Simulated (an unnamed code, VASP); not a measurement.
# Cross-check of BaS2 between VASP and the unnamed code

One calculation is typed for both programs; each brings its own data sets and cutoff. How far apart do they land?

Calculated with the unnamed code; plane waves, with VASP 6.6.1 beside it; single point at LDA.

## Step 1: The starting structure

Symmetry: C2/c, No. 15, monoclinic system. The conventional cell has a = 9.299 Å, b = 4.736 Å, c = 8.993 Å, α = 90.00°, β = 118.37°, γ = 90.00°. Nearest to Ba lie 8 S at 3.15 to 3.22 Å. S has 1 S at 2.12 Å and 4 Ba at 3.15 to 3.22 Å nearest. Farther neighbours and most contacts between anions are not listed.

## Step 2: VASP: single point, LDA

A single point gives forces, pressure and levels at one fixed geometry, so differences don't come from the geometry; what else differs is listed under the comparison.

Lines of VASP's logs that name or quote its potential files are left out.

Input file INCAR:

```
SYSTEM = BaS2
PREC = Accurate
ENCUT = 400
EDIFF = 1E-07
NELM = 100
ISMEAR = 0
SIGMA = 0.01
LREAL = .FALSE.
ALGO = Normal
GGA = CA
NBANDS = 28
LORBIT = 11
LWAVE = .FALSE.
LCHARG = .FALSE.
KPAR = 2
```

Input file POSCAR:

```
BaS2
1.0
    4.6495000000     -2.3680000000      0.0000000000
    4.6495000000      2.3680000000      0.0000000000
   -4.2731459039      0.0000000000      7.9129181143
Ba S
2 4
Direct
    0.1446000000      0.8554000000      0.2500000000
    0.8554000000      0.1446000000      0.7500000000
    0.5148000000      0.8058000000      0.0206000000
    0.1942000000      0.4852000000      0.4794000000
    0.4852000000      0.1942000000      0.9794000000
    0.8058000000      0.5148000000      0.5206000000
```

Input file KPOINTS:

```
Automatic mesh
0
Gamma
5 5 3
0 0 0
```

PAW data sets: Ba_sv_GW and S (PBE family, release 64).

Started as:

```console
$ mpirun -np 2 vasp_std
```

Numbers of over 12 decimals in the logs are rounded to 6 here.

The program printed:

```text
[banner, memory and clock lines left out]
running    2 mpi-ranks, on    1 nodes
 distrk:  each k-point on    1 cores,    2 groups
 distr:  one band on    1 cores,    1 groups

 POSCAR found type information on POSCAR BaS
 POSCAR found :  2 types and       6 ions
|                                                                             |
|               ----> ADVICE to this user running VASP <----                  |
|                                                                             |
|     You enforced a specific xc type in the INCAR file but a different       |
|     [... a line on the potential file left out ...]
|     I HOPE YOU KNOW WHAT YOU ARE DOING!                                     |
|                                                                             |

 LDA part: xc-table for (Slater(with rela. corr.)+CA(PZ))
 , standard interpolation
 POSCAR, INCAR and KPOINTS ok, starting setup
 FFT: planning ... GRIDC
 FFT: planning ... GRID_SOFT
 FFT: planning ... GRID
 WAVECAR not read
 entering main loop
       N       E                     dE             d eps       ncg     rms          rms(c)
DAV:   1     0.450636845838E+03    0.45064E+03   -0.14370E+04  1344   0.113E+03
DAV:   2     0.245297026841E+02   -0.42611E+03   -0.41904E+03  2160   0.492E+02
DAV:   3    -0.334026257628E+02   -0.57932E+02   -0.56248E+02  2304   0.176E+02
DAV:   4    -0.360898509370E+02   -0.26872E+01   -0.26746E+01  2272   0.531E+01
DAV:   5    -0.361229893419E+02   -0.33138E-01   -0.33050E-01  2296   0.633E+00    0.118E+01
DAV:   6    -0.351772560724E+02    0.94573E+00   -0.17774E+00  1880   0.565E+00    0.710E+00
DAV:   7    -0.350620944621E+02    0.11516E+00   -0.13884E+00  2112   0.532E+00    0.188E+00
DAV:   8    -0.350439497912E+02    0.18145E-01   -0.26714E-01  1864   0.257E+00    0.674E-01
DAV:   9    -0.350439203429E+02    0.29448E-04   -0.21140E-02  2144   0.991E-01    0.308E-01
DAV:  10    -0.350438415742E+02    0.78769E-04   -0.13642E-03  1872   0.216E-01    0.173E-01
DAV:  11    -0.350438982047E+02   -0.56630E-04   -0.67332E-04  2280   0.163E-01    0.582E-02
DAV:  12    -0.350438693996E+02    0.28805E-04   -0.80387E-05  1912   0.509E-02    0.261E-02
DAV:  13    -0.350438674721E+02    0.19274E-05   -0.20272E-05  2264   0.270E-02    0.106E-02
DAV:  14    -0.350438674419E+02    0.30246E-07   -0.30316E-06  1952   0.834E-03    0.233E-03
DAV:  15    -0.350438674678E+02   -0.25890E-07   -0.56913E-07  1776   0.541E-03
   1 F= -.35043867E+02 E0= -.35043867E+02  d E =-.270299E-65
```

OUTCAR, selected parts (step 2):

```text
ion  position               nearest neighbor table
   1  0.145  0.855  0.250-
   2  0.855  0.145  0.750-
   3  0.515  0.806  0.021-   5 2.12
   4  0.194  0.485  0.479-   6 2.12
   5  0.485  0.194  0.979-   3 2.12
   6  0.806  0.515  0.521-   4 2.12

  LATTYP: Found a base centered monoclinic cell.
 ALAT       =     9.2990000000
 B/A-ratio  =     0.5093020755
 C/A-ratio  =     0.9670932358
 COS(beta)  =    -0.4751635610

 Subroutine GETGRP returns: Found  4 space group operations
 (whereof  2 operations were pure point group operations)

The static configuration has the point symmetry S_2 .
 The point group associated with its full space group is C_2h.

 Found     24 irreducible k-points:

   k-points           NKPTS =     24   k-points in BZ     NKDIM =     24   number of bands    NBANDS=     28

   dimension x,y,z NGX =    36 NGY =   36 NGZ =   60
   dimension x,y,z NGXF=    72 NGYF=   72 NGZF=  120

   ENCUT  =  400.0 eV  29.40 Ry    5.42 a.u.   8.51  8.51 14.67*2*pi/ulx,y,z

   NELECT =      44.0000    total number of electrons

 k-points in reciprocal lattice and weights: Automatic mesh
   0.00000000  0.00000000  0.00000000       0.013
   0.20000000 -0.00000000  0.00000000       0.053
   0.40000000  0.00000000  0.00000000       0.053
   0.20000000  0.20000000  0.00000000       0.027
   0.40000000  0.20000000  0.00000000       0.053
  -0.40000000  0.20000000 -0.00000000       0.053
  -0.20000000  0.20000000  0.00000000       0.027
   0.40000000  0.40000000  0.00000000       0.027
  -0.40000000  0.40000000  0.00000000       0.027
[...]
-0.20000000 -0.40000000  0.33333333       0.053
  -0.20000000 -0.20000000  0.33333333       0.027

 average (electrostatic) potential at core
       1 -81.6120       2 -81.6120       3 -87.3535       4 -87.3535       5 -87.3535
       6 -87.3535

 E-fermi :   3.4328

 k-point     1 :       0.0000    0.0000    0.0000
  band No.  band energies     occupation
    ...
     18       1.0179      2.00000
     19       2.2849      2.00000
     20       2.5489      2.00000
     21       2.9922      2.00000
     22       3.2245      2.00000
     23       6.0114      0.00000
     24       6.5820      0.00000
     25       6.8553      0.00000
     26       7.2738      0.00000
     27       7.4752      0.00000
    ...

 k-point     2 :       0.2000   -0.0000    0.0000
  band No.  band energies     occupation
    ...
     18       0.8496      2.00000
     19       2.3618      2.00000
     20       2.5905      2.00000
     21       3.0020      2.00000
     22       3.1493      2.00000
     23       6.4735      0.00000
     24       6.5980      0.00000
     25       6.8925      0.00000
     26       7.0784      0.00000
     27       7.6435      0.00000
    ...

 k-point     3 :       0.4000    0.0000    0.0000
  band No.  band energies     occupation
    ...
     18       0.6908      2.00000
     19       2.2035      2.00000
     20       2.7720      2.00000
     21       3.1415      2.00000
     22       3.2527      2.00000
     23       5.2029      0.00000
     24       6.6642      0.00000
     25       7.2237      0.00000
     26       7.6981      0.00000
     27       8.1495      0.00000
    ...

  Total       -3.3681716     -2.3226226     -2.2371311      0.0000000      0.0000000     -0.1350954
  in kB      -30.9706398    -21.3567231    -20.5706208      0.0000000      0.0000000     -1.2422147
  external PRESSURE =     -24.2993279 kB  Pullay stress =       0.0000000 kB

  energy-cutoff  :      400.00
  volume of cell :      174.24
      direct lattice vectors                 reciprocal lattice vectors
     4.649500000 -2.368000000  0.000000000     0.107538445 -0.211148649  0.058073072
     4.649500000  2.368000000  0.000000000     0.107538445  0.211148649  0.058073072
    -4.273145904  0.000000000  7.912918114     0.000000000  0.000000000  0.126375629

 POSITION                                       TOTAL-FORCE (eV/Angst)
 -----------------------------------------------------------------------------------
      3.58121      1.68317      1.97823        -0.000000      0.061453      0.000000
      1.44464     -1.68317      5.93469        -0.000000     -0.061453      0.000000
      6.05210      0.68909      0.16301         0.031222      0.004287      0.035662
      1.11032      0.68909      3.79345        -0.031222      0.004287     -0.035662
     -1.02625     -0.68909      7.74991        -0.031222     -0.004287     -0.035662
      3.91553     -0.68909      4.11947         0.031222     -0.004287      0.035662
 -----------------------------------------------------------------------------------
    total drift:                               -0.000000     -0.000000     -0.000000

  FREE ENERGIE OF THE ION-ELECTRON SYSTEM (eV)
  ---------------------------------------------------
  free  energy   TOTEN  =       -35.0438674678 eV

  energy  without entropy=      -35.0438674678  energy(sigma->0) =      -35.04386747

 total charge
# of ion       s       p       d       f       tot
--------------------------------------------------
    1        1.879   4.499   0.120   0.017   6.514
    2        1.879   4.499   0.120   0.017   6.514
    3        1.333   2.320   0.000   0.000   3.653
    4        1.333   2.320   0.000   0.000   3.653
    5        1.333   2.320   0.000   0.000   3.653
    6        1.333   2.320   0.000   0.000   3.653
--------------------------------------------------
tot          9.090  18.277   0.240   0.033  27.640

[... 3 further parts left out ...]
```

The gap is read on the k-mesh alone, so it is an upper bound where the band edges lie off the mesh. The PAW data sets were made with PBE, though LDA sets exist; this is a small mismatch.

## Step 3: unnamed code: single point, LDA

The unnamed code runs on its default PAW (the set named soft_2) files.

The same cell, functional (in two slightly different forms), mesh and smearing now go to the unnamed code, which takes its cutoff from its data sets.

Input file input.yaml:

```yaml
crystal:
  lattice:
    - [4.6495, -2.368, 0.0]
    - [4.6495, 2.368, 0.0]
    - [-4.2731459039, 0.0, 7.9129181143]
  atoms:
    - { symbol: Ba, position: [0.1446, 0.8554, 0.25] }
    - { symbol: Ba, position: [0.8554, 0.1446, 0.75] }
    - { symbol: S, position: [0.5148, 0.8058, 0.0206] }
    - { symbol: S, position: [0.1942, 0.4852, 0.4794] }
    - { symbol: S, position: [0.4852, 0.1942, 0.9794] }
    - { symbol: S, position: [0.8058, 0.5148, 0.5206] }
hamiltonian:
  xc: lda
  pseudopotentials: { kind: paw }
kpoints:
  mp_grid: { grid: [5, 5, 3] }
scf:
  occupations: { method: gaussian, width: 0.01 }
  n_extra_bands: 5
output:
  forces: true
  stress: true
  eigenvalues: true
```

Started as:

```console
$ dft run input.yaml --threads 4 --pin off --max-ram 9216MiB --backend cpu --events-out ev --progress --plain --runs-dir out
```

The program printed:

```text
scf.n_extra_bands = 5 over 22 filled bands (N_el = 44.0): the run solves 27 bands
Engine: dft, aarch64-unknown-linux-gnu
Pseudopotentials: kind: paw
Pseudopotential: Ba, paw, valence charge 10, recommended cutoff 420 eV (normal), Ba.paw
Pseudopotential: S, paw, valence charge 6, recommended cutoff 420 eV (normal), S.paw
Functional definition: SPW92
  exchange = slater_x
  correlation = pw_c
Crystal: 6 atoms, lattice volume = 174.243 Å³
Basis set: ecut = 420 eV, 3407 PW (Γ)
Bands: 27, of which v1, the nominal top of the filled ones, is band 22 counted from 1 (21 counted from 0)
Symmetry: 4 space group operations
Space group: C2/c (ITA 15), of the structure as read, at distance tolerance 5.6e-5 Å
k-points: 24 of 75
Non-local potential: Ba, projectors of the file, l = 0: 3, l = 1: 2, l = 2: 2, l = 3: 2
Non-local potential: S, projectors of the file, l = 0: 2, l = 1: 2, l = 2: 2
PAW form: soft (Blöchl's): semilocal exchange-correlation on the pseudo side does not see the compensation charge
PAW frozen core: Ba, regenerated for the run's functional, and the local potential with it (the file was generated under x = pbe(κ = 0.804, μ = 0.219515), c = pbe(β = 0.066725))
PAW frozen core: S, regenerated for the run's functional, and the local potential with it (the file was generated under x = pbe(κ = 0.804, μ = 0.219515), c = pbe(β = 0.066725))
PAW one-centre angular grid: Ba, 194 points (default); XC on 64 Gauss nodes
PAW one-centre angular grid: S, 110 points (default); XC on 64 Gauss nodes
Initial density: superposition of atomic densities (neutral atoms: chi_scale 0, normalization atom), corrected by the library's trained network
Initial wavefunctions: pseudopotential atomic-orbital guess
Functional: x = slater, c = lda
SCF iter   1: F=—  HF=-15046.245973 eV  |F-HF|=—  |Δ(HF+E_count)|=         —  Δρ=5.30e-3  dr2=5.83e-2  ethr=1.77e-3  ⟨swp⟩=9.1  Hψ=3870  notcnv=0
preconditioner: auto → Resta (q_TF=auto, 2.169 Å⁻¹)  ε∞=3.9  [insulator: Δε(μ)=1.740 eV  Ē_g=10.429 eV  σ=0.010 eV  W_gap=1.00  n_scr=30 (ndim 8)  ℏωp=17.8 eV  f_vac=0.007  D(μ)=0.00/eV (n_scr^D=0)  ε∞_Penn≈3.9]
SCF iter   2: F=—  HF=-15046.232740 eV  |F-HF|=—  |Δ(HF+E_count)|=   1.32e-2  Δρ=2.75e-3  dr2=1.27e-2  ethr=1.33e-4  ⟨swp⟩=3.4  Hψ=1175  notcnv=0  defer=24
SCF iter   3: F=—  HF=-15046.229771 eV  |F-HF|=—  |Δ(HF+E_count)|=   2.97e-3  Δρ=4.50e-4  dr2=3.45e-4  ethr=2.89e-5  ⟨swp⟩=3.0  Hψ=995  notcnv=0  defer=24
SCF iter   4: F=—  HF=-15046.229796 eV  |F-HF|=—  |Δ(HF+E_count)|=   2.41e-5  Δρ=8.92e-5  dr2=1.82e-5  ethr=7.84e-7  ⟨swp⟩=3.0  Hψ=1160  notcnv=0  defer=24
SCF iter   5: F=—  HF=-15046.229852 eV  |F-HF|=—  |Δ(HF+E_count)|=   5.61e-5  Δρ=2.39e-5  dr2=1.29e-6  ethr=4.14e-8  ⟨swp⟩=2.8  Hψ=1128  notcnv=0  defer=24
SCF iter   6: F=-15046.229852 eV  HF=-15046.229852 eV  |F-HF|=1.85e-8  |Δ(HF+E_count)|=   7.98e-7  Δρ=4.27e-6  dr2=4.82e-8  ethr=2.27e-10  ⟨swp⟩=10.3  Hψ=3158  notcnv=0
SCF 1 converged in 6 iterations: F = -15046.229852 eV  dr2 = 4.82e-8
  greatest PAW one-centre occupation: 0.955 electrons in one spin orbital (limit 2), on the Ba atom at site 1 (counted from 0), in its partial waves of l = 0
SCF converged after 6 iterations
Free energy (F): -15046.229852 eV
Harris-Foulkes:  -15046.229852 eV  (|F-HF|=1.85e-8)
Internal energy: -15046.229852 eV  (E = F + TS)
E sigma→0 (E₀):  -15046.229852 eV
Fermi energy:    6.544214 eV
--- Per-component energies (eV) ---
  E_band       = -134.634706
  E_kinetic    = 767.049141
  E_local      = -1135.888502  (includes V_loc(G=0)·N_el)
  E_nonlocal   = 237.889538
  E_hartree    = 359.999780
  E_xc         = -720.185981
  E_vxc        = -624.470098  (∫ρ·V_xc dr)
  E_paw        = -12390.424893  (= ΣΔE_a)
  E_vpaw       = -99.218086  (= ΣTr[D̂ρ^β])
  E_aug_tail   = 0.000002  (compensation charges beyond the density's cutoff)
  E_ewald      = -2165.846759
  E_core_change = 1.177821  (= ΣΔE_core)
  E_smearing   = -0.000000  (= −TS)
  E_closure    = -0.000000  (closes the sum)
  Σ components = -15046.229852   (vs F -15046.229852, Δ=0.00e0)
--- Forces (eV/Å), atoms counted from 1 ---
  atom   1  Ba     0.00000000     0.06067839     0.00000000
  atom   2  Ba    -0.00000000    -0.06067839    -0.00000000
  atom   3  S      0.01691400    -0.00572345     0.03824706
  atom   4  S     -0.01691400    -0.00572345    -0.03824706
  atom   5  S     -0.01691400     0.00572345    -0.03824706
  atom   6  S      0.01691400     0.00572345     0.03824706
  max |Σ_I F_I| component: 0.00e0 eV/Å
--- Stress (GPa, compression-positive) ---
       -3.071683      -0.000000      -0.138123
       -0.000000      -2.112590      -0.000000
       -0.138123      -0.000000      -2.046201
  P = ⅓ Tr σ = -2.4102 GPa (-24.102 kbar)
--- Band table (eV; the first three rows and the last of 24) ---
  k-point 0: bands = [... 18 lower, 4.6383, 4.9012, 5.3399, 5.5749, 8.3606, 8.9128, 9.1947, 9.6140, ... 1 higher]
  k-point 1: bands = [... 18 lower, 4.8298, 5.0624, 5.2157, 5.3620, 8.2819, 8.6493, 9.2574, 9.6181, ... 1 higher]
  k-point 2: bands = [... 18 lower, 4.7141, 4.9416, 5.3513, 5.4977, 8.8134, 8.9355, 9.2220, 9.4023, ... 1 higher]
  k-point 23: bands = [... 18 lower, 4.8112, 4.9505, 5.1857, 5.2819, 7.5172, 7.5322, 9.2763, 9.8098, ... 1 higher]
```

Elapsed: 3 s, on 4 threads of Arm Neoverse N1, shared host; peak memory 0.49 GiB; 11 s of CPU time.

The run ends at a pressure of -2.41 GPa, with forces up to 0.061 eV/Å.

## Step 4: Side by side

Known differences besides the potentials themselves: the two LDA forms differ slightly; the cutoff is 420 eV in the unnamed code and 400 eV in VASP; the unnamed code makes its cores anew for this functional, VASP keeps those of its PBE data sets; VASP's log shows a relativistic correction to its local exchange, the unnamed code's none. Total energies have different zeros and are not compared.

Both answers:

| quantity | unnamed code | VASP | difference |
| --- | --- | --- | --- |
| gap on the k mesh (eV) | 1.764 | 1.796 | -0.033 |

Forces (eV/Å; atoms numbered as in POSCAR):

```csv
atom,"unnamed code x, y, z","VASP x, y, z"
Ba1,"0.000, 0.061, 0.000","0.000, 0.061, 0.000"
Ba2,"0.000, -0.061, 0.000","0.000, -0.061, 0.000"
S3,"0.017, -0.006, 0.038","0.031, 0.004, 0.036"
S4,"-0.017, -0.006, -0.038","-0.031, 0.004, -0.036"
S5,"-0.017, 0.006, -0.038","-0.031, -0.004, -0.036"
S6,"0.017, 0.006, 0.038","0.031, -0.004, 0.036"
```

The forces differ by 8.3 meV/Å r.m.s., which is 27.4 % of the r.m.s. force of 0.03 eV/Å (both taken over all components). Not compared: the pressure (VASP's GW data sets at this cutoff don't carry it). A gap on the mesh is an upper bound, since the band edges may lie between its points.

## Step 5: Outcome

```
r.m.s. force difference (single point, LDA) : 8.3 meV/Å
```

**Reading.** The r.m.s. force difference is 8.3 meV/Å (single point, LDA), within the 12 meV/Å picked in this series as the mark of a large difference. Such differences can come from data sets, numerical settings and the points named under the comparisons, not from the functional's error against experiment.

[Lines on the potential files, build, host, timing and source positions are cut from VASP's logs without a mark.]

[Logs are printed without paths, hosts, clocks, repeated set-up lines and the standing remarks that a program may print on its own settings, such as how far it seeks lower states.]

[Hosts, paths, dates, database ids (printed as entryN), source tags and the programs' standing remarks are cut or masked in the printed files.]

[VASP's PBE data sets in a run with another functional are called a small mismatch above; for pressures it isn't always small: they can move by 1 GPa and more.]
